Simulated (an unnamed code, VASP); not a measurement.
# HfO2: VASP beside the unnamed code

Aim: how closely do two programs agree when they are given the same cell, functional and k mesh? The cell is taken from a series of runs on this material, whose earlier steps may have relaxed, scaled, displaced or heated it; both programs get it as it stands.

Calculated with the unnamed code; plane waves, with VASP 6.6.1 beside it; PBEsol.

**1. The structure**

Symmetry: I4/mmm, No. 139, tetragonal system. The conventional cell has a = 3.603 Å, b = 3.603 Å, c = 5.026 Å, α = 90.00°, β = 90.00°, γ = 90.00°. Nearest to O lie 4 Hf at 2.20 Å. Nearest to Hf lie 8 O at 2.20 Å. Farther neighbours and most contacts between anions are not listed.

**2. VASP: zone-centre phonons, PBEsol**

Second derivatives magnify differences that forces hide, and they need a tight electronic threshold.

Lines of VASP's logs that name or quote its potential files are left out.

INCAR

```
SYSTEM = HfO2
PREC = Accurate
ENCUT = 600
EDIFF = 1E-08
NELM = 120
ISMEAR = 0
SIGMA = 0.01
LREAL = .FALSE.
ALGO = Normal
GGA = PS
NBANDS = 17
LASPH = .TRUE.
LORBIT = 11
LWAVE = .FALSE.
LCHARG = .FALSE.
ISIF = 2
IBRION = 8
LEPSILON = .TRUE.
GGA_COMPAT = .FALSE.
EFERMI = MIDGAP
KPAR = 2
```

POSCAR

```
HfO2
1.0
    0.0000000000      2.5474769977      2.5130758054
    2.5474769977      0.0000000000      2.5130758054
    2.5474769977      2.5474769977      0.0000000000
O Hf
2 1
Direct
    0.2500000000      0.2500000000      0.2500000000
    0.7500000000      0.7500000000      0.7500000000
    0.0000000000      0.0000000000      0.0000000000
```

KPOINTS

```
Automatic mesh
0
Gamma
8 8 8
0 0 0
```

Potentials, in the order of the species: O and Hf_pv (PBE family, release 64).

Started as:

```bash
mpirun -np 2 vasp_std
```

Numbers of over 12 decimals in the logs are rounded to 6 here.

Log:

```text
[banner, memory and clock lines left out]
running    2 mpi-ranks, on    1 nodes
 distrk:  each k-point on    1 cores,    2 groups
 distr:  one band on    1 cores,    1 groups

 POSCAR found type information on POSCAR O Hf
 POSCAR found :  2 types and       3 ions
|                                                                             |
|               ----> ADVICE to this user running VASP <----                  |
|                                                                             |
|     You enforced a specific xc type in the INCAR file but a different       |
|     [... a line on the potential file left out ...]
|     I HOPE YOU KNOW WHAT YOU ARE DOING!                                     |
|                                                                             |

 LDA part: xc-table for (Slater+PW92), standard interpolation
 POSCAR, INCAR and KPOINTS ok, starting setup
 FFT: planning ... GRIDC
 FFT: planning ... GRID_SOFT
 FFT: planning ... GRID
 WAVECAR not read
 entering main loop
       N       E                     dE             d eps       ncg     rms          rms(c)
DAV:   1     0.987127088028E+02    0.98713E+02   -0.13837E+04  2006   0.143E+03
DAV:   2    -0.327086327486E+02   -0.13142E+03   -0.12819E+03  2667   0.310E+02
DAV:   3    -0.368470441068E+02   -0.41384E+01   -0.41269E+01  2319   0.498E+01
DAV:   4    -0.368715078658E+02   -0.24464E-01   -0.24458E-01  2642   0.419E+00
DAV:   5    -0.368716559170E+02   -0.14805E-03   -0.14805E-03  2334   0.306E-01    0.490E+01
DAV:   6    -0.317964290692E+02    0.50752E+01   -0.20856E+01  2081   0.322E+01    0.422E+01
DAV:   7    -0.316644496386E+02    0.13198E+00   -0.69625E-01  2243   0.714E+00    0.286E+01
DAV:   8    -0.316305208498E+02    0.33929E-01   -0.25645E-01  2062   0.480E+00    0.783E+00
DAV:   9    -0.316126130586E+02    0.17908E-01   -0.52172E-02  2088   0.202E+00    0.246E+00
DAV:  10    -0.316125337241E+02    0.79334E-04   -0.30853E-03  2425   0.432E-01    0.138E-01
DAV:  11    -0.316125219349E+02    0.11789E-04   -0.15835E-04  2276   0.104E-01    0.159E-01
DAV:  12    -0.316125264513E+02   -0.45165E-05   -0.26305E-05  2258   0.373E-02    0.338E-02
DAV:  13    -0.316125269038E+02   -0.45249E-06   -0.78463E-07  2518   0.755E-03    0.902E-03
DAV:  14    -0.316125269859E+02   -0.82051E-07   -0.56985E-08  2224   0.191E-03    0.118E-03
DAV:  15    -0.316125269784E+02    0.74067E-08   -0.59383E-09  1508   0.571E-04
   1 F= -.31612527E+02 E0= -.31612527E+02  d E =0.000000E+00
 Linear response reoptimize wavefunctions to high precision
DAV:   1    -0.316125269765E+02    0.19841E-08   -0.50197E-10  1511   0.178E-04
DAV:   2    -0.316125269765E+02   -0.33879E-10   -0.21647E-11  1055   0.417E-05
 Linear response G [H, r] |phi>, progress :
  Direction:   1
       N       E                     dE             d eps       ncg     rms
RMM:   1    -0.907166363017E+02   -0.90717E+02    0.70917E+02  2936   0.189E+02
RMM:   2    -0.899445676477E+02    0.77207E+00   -0.19390E+01  3213   0.295E+01
RMM:   3    -0.899783432530E+02   -0.33776E-01   -0.96548E-01  3982   0.407E+00
RMM:   4    -0.899848114203E+02   -0.64682E-02   -0.65147E-02  4088   0.906E-01
RMM:   5    -0.899856857280E+02   -0.87431E-03   -0.49938E-03  4153   0.207E-01
RMM:   6    -0.899857293608E+02   -0.43633E-04   -0.40362E-04  4124   0.505E-02
RMM:   7    -0.899857317964E+02   -0.24357E-05    0.31785E-04  4110   0.125E-02
RMM:   8    -0.899857316565E+02    0.13988E-06    0.44418E-04  3767   0.333E-03
RMM:   9    -0.899857323180E+02   -0.66147E-06    0.15505E-04  3523   0.113E-03
RMM:  10    -0.899857316547E+02    0.66326E-06    0.78118E-05  3287   0.553E-04
RMM:  11    -0.899857316455E+02    0.92000E-08    0.53927E-05  2887   0.393E-04
RMM:  12    -0.899857317032E+02   -0.57626E-07   -0.11275E-06  2542   0.350E-04
RMM:  13    -0.899857317530E+02   -0.49852E-07    0.61867E-05  2418   0.333E-04
RMM:  14    -0.899857317705E+02   -0.17507E-07    0.99928E-06  2320   0.329E-04
RMM:  15    -0.899857317410E+02    0.29565E-07    0.19849E-05  2251   0.326E-04
 Linear response G [H, r] |phi>, progress :
  Direction:   2
       N       E                     dE             d eps       ncg     rms
RMM:   1    -0.879029346944E+02   -0.87903E+02    0.68622E+02  2984   0.185E+02
RMM:   2    -0.883746616937E+02   -0.47173E+00   -0.17448E+01  3226   0.281E+01
RMM:   3    -0.884039133619E+02   -0.29252E-01   -0.81369E-01  3962   0.385E+00
RMM:   4    -0.884073738573E+02   -0.34605E-02   -0.49047E-02  4049   0.829E-01
RMM:   5    -0.884078879457E+02   -0.51409E-03   -0.46915E-03  4139   0.200E-01
RMM:   6    -0.884079302266E+02   -0.42281E-04   -0.36607E-04  4100   0.459E-02
RMM:   7    -0.884079331664E+02   -0.29398E-05   -0.38294E-05  4089   0.117E-02
RMM:   8    -0.884079333559E+02   -0.18955E-06    0.75719E-05  3738   0.323E-03
[...]
RMM:  13    -0.417408922214E+00    0.60029E-07   -0.73858E-09  2006   0.414E-05    0.433E-07
 change of polarisation eV/A/(eV/A) component  1 :     0.787     0.006    -0.003
 dielectric tensor                  component  1 :     5.368     0.036    -0.019
 Linear response to external field, progress :
  Direction:   2
       N       E                     dE             d eps       ncg     rms          rms(c)
RMM:   1    -0.401103849666E+00   -0.40110E+00   -0.17021E+00  6707   0.390E+00
[...]
RMM:   1    -0.373593761955E+00   -0.37359E+00    0.23908E-01 11067   0.376E+00
RMM:   2    -0.362819559977E+00    0.10774E-01   -0.10587E-02  7887   0.674E-01    0.672E-01
RMM:   3    -0.364148148075E+00   -0.13286E-02   -0.83327E-04  7540   0.178E-01    0.409E-01
RMM:   4    -0.366294305120E+00   -0.21462E-02   -0.69145E-04  7570   0.174E-01    0.440E-02
RMM:   5    -0.366043565345E+00    0.25074E-03   -0.33693E-05  8549   0.342E-02    0.277E-02
RMM:   6    -0.366010736655E+00    0.32829E-04   -0.15816E-06  9221   0.621E-03    0.255E-02
RMM:   7    -0.366006686293E+00    0.40504E-05   -0.10189E-07  9107   0.161E-03    0.137E-02
RMM:   8    -0.366004312956E+00    0.23733E-05   -0.89701E-08  8770   0.266E-03    0.787E-03
RMM:   9    -0.366007013464E+00   -0.27005E-05   -0.52506E-09  9057   0.399E-04    0.293E-03
RMM:  10    -0.366007508757E+00   -0.49529E-06   -0.28167E-09  9705   0.116E-04    0.445E-04
RMM:  11    -0.366007299831E+00    0.20893E-06   -0.84863E-10  9592   0.533E-05    0.699E-04
RMM:  12    -0.366007282535E+00    0.17296E-07   -0.14643E-08 10087   0.252E-05    0.888E-05
RMM:  13    -0.366007286141E+00   -0.36059E-08   -0.14564E-08  9787   0.135E-05    0.216E-05
 first order change of Fermi-energy  -0.13025E-03
 force on displaced ion       1 direction 1 : -10.162   0.000  -0.000
 Born effective charge ion    1 direction 1 :  -2.775   0.000   0.000
 Linear response progress:
  Degree of freedom:   2/  4
       N       E                     dE             d eps       ncg     rms          rms(c)
RMM:   1    -0.374145565032E+00   -0.37415E+00    0.23140E-01  6901   0.375E+00
RMM:   2    -0.362901451952E+00    0.11244E-01   -0.10995E-02  4990   0.674E-01    0.658E-01
RMM:   3    -0.364254148234E+00   -0.13527E-02   -0.83579E-04  4766   0.176E-01    0.402E-01
RMM:   4    -0.366400165577E+00   -0.21460E-02   -0.66591E-04  4784   0.170E-01    0.422E-02
RMM:   5    -0.366152037530E+00    0.24813E-03   -0.32252E-05  5343   0.335E-02    0.273E-02
RMM:   6    -0.366120057415E+00    0.31980E-04   -0.14990E-06  5770   0.620E-03    0.246E-02
RMM:   7    -0.366117199547E+00    0.28579E-05   -0.89112E-08  5687   0.161E-03    0.129E-02
RMM:   8    -0.366114364604E+00    0.28349E-05   -0.96706E-08  5492   0.270E-03    0.721E-03
RMM:   9    -0.366117287958E+00   -0.29234E-05   -0.40278E-09  5628   0.413E-04    0.253E-03
RMM:  10    -0.366117776940E+00   -0.48898E-06   -0.15191E-09  6041   0.118E-04    0.465E-04
RMM:  11    -0.366117549204E+00    0.22774E-06    0.13383E-09  5906   0.498E-05    0.591E-04
RMM:  12    -0.366117531212E+00    0.17992E-07   -0.44920E-09  6212   0.230E-05    0.774E-05
RMM:  13    -0.366117535297E+00   -0.40850E-08   -0.24622E-09  6006   0.125E-05    0.245E-05
 first order change of Fermi-energy   0.18864E-03
 force on displaced ion       1 direction 3 :   0.000   0.000 -11.003
 Born effective charge ion    1 direction 3 :   0.000   0.000  -2.728
 Linear response progress:
  Degree of freedom:   3/  4
       N       E                     dE             d eps       ncg     rms          rms(c)
RMM:   1    -0.233322112487E+00   -0.23332E+00    0.21787E+00  3976   0.967E+00
RMM:   2    -0.226777319080E+00    0.65448E-02   -0.28493E-02  4865   0.115E+00    0.780E-01
RMM:   3    -0.225891540256E+00    0.88578E-03   -0.99597E-04  5882   0.158E-01    0.412E-01
RMM:   4    -0.225197529426E+00    0.69401E-03   -0.11931E-04  6341   0.677E-02    0.189E-01
RMM:   5    -0.224795722478E+00    0.40181E-03   -0.22532E-05  6330   0.344E-02    0.178E-02
RMM:   6    -0.224809369103E+00   -0.13647E-04   -0.31190E-06  6575   0.100E-02    0.157E-02
RMM:   7    -0.224813149206E+00   -0.37801E-05   -0.39617E-07  7121   0.257E-03    0.113E-02
RMM:   8    -0.224808982413E+00    0.41668E-05   -0.48882E-06  6178   0.121E-03    0.899E-04
RMM:   9    -0.224808496508E+00    0.48590E-06   -0.32481E-06  7350   0.408E-04    0.400E-04
RMM:  10    -0.224808934682E+00   -0.43817E-06   -0.16862E-06  6675   0.160E-04    0.637E-05
RMM:  11    -0.224808976566E+00   -0.41884E-07   -0.84877E-07  7142   0.696E-05    0.106E-04
RMM:  12    -0.224808985923E+00   -0.93567E-08   -0.51316E-07  7255   0.355E-05    0.378E-05
RMM:  13    -0.224809001296E+00   -0.15374E-07   -0.25489E-07  6579   0.220E-05    0.244E-05
RMM:  14    -0.224809004407E+00   -0.31101E-08   -0.14872E-07  5589   0.156E-05    0.945E-06
RMM:  15    -0.224809006446E+00   -0.20396E-08   -0.72211E-08  4843   0.126E-05    0.252E-06
 first order change of Fermi-energy   0.21370E-03
 force on displaced ion       3 direction 1 :  -4.497   0.000   0.000
 Born effective charge ion    3 direction 1 :   5.550   0.000   0.000
 Linear response progress:
  Degree of freedom:   4/  4
       N       E                     dE             d eps       ncg     rms          rms(c)
RMM:   1    -0.233297071539E+00   -0.23330E+00    0.21647E+00  2509   0.959E+00
RMM:   2    -0.226952122432E+00    0.63449E-02   -0.28503E-02  3031   0.114E+00    0.756E-01
RMM:   3    -0.226080786074E+00    0.87134E-03   -0.97154E-04  3589   0.156E-01    0.398E-01
RMM:   4    -0.225396165218E+00    0.68462E-03   -0.11663E-04  3859   0.663E-02    0.184E-01
RMM:   5    -0.224992935767E+00    0.40323E-03   -0.22343E-05  3869   0.347E-02    0.178E-02
RMM:   6    -0.225005109773E+00   -0.12174E-04   -0.29467E-06  4003   0.981E-03    0.149E-02
RMM:   7    -0.225008860331E+00   -0.37506E-05   -0.35845E-07  4333   0.243E-03    0.107E-02
RMM:   8    -0.225004921459E+00    0.39389E-05   -0.57846E-06  3782   0.119E-03    0.939E-04
RMM:   9    -0.225004456211E+00    0.46525E-06   -0.61241E-06  4470   0.400E-04    0.339E-04
RMM:  10    -0.225004906669E+00   -0.45046E-06   -0.40842E-06  4078   0.157E-04    0.790E-05
RMM:  11    -0.225004959627E+00   -0.52959E-07   -0.19957E-06  4314   0.672E-05    0.101E-04
RMM:  12    -0.225004977287E+00   -0.17660E-07   -0.10054E-06  4397   0.352E-05    0.328E-05
RMM:  13    -0.225004992622E+00   -0.15334E-07   -0.52147E-07  4002   0.221E-05    0.201E-05
RMM:  14    -0.225004996405E+00   -0.37835E-08   -0.26265E-07  3208   0.158E-05    0.878E-06
RMM:  15    -0.225004998718E+00   -0.23131E-08   -0.13854E-07  2830   0.132E-05    0.728E-07
RMM:  16    -0.225004998827E+00   -0.10820E-09   -0.65451E-08  2576   0.119E-05    0.827E-07
 first order change of Fermi-energy  -0.28205E-03
 force on displaced ion       3 direction 3 :   0.000   0.000  -4.666
 Born effective charge ion    3 direction 3 :   0.000   0.000   5.456
 Born effective charges drift removed
 Linear response finished
```

Hardware: 2 MPI ranks of Intel Xeon 6975P-C (Granite Rapids), shared host.

(Part 1 of 2 ends here.)

[Lines on the potential files, build, host, timing and source positions are cut from VASP's logs without a mark.]

[Logs are printed without paths, hosts, clocks, repeated set-up lines and the standing remarks that a program may print on its own settings, such as how far it seeks lower states.]

[Hosts, paths, dates, database ids (printed as entryN), source tags and the programs' standing remarks are cut or masked in the printed files.]

[VASP runs that did not converge can be left out without a line of their own.]
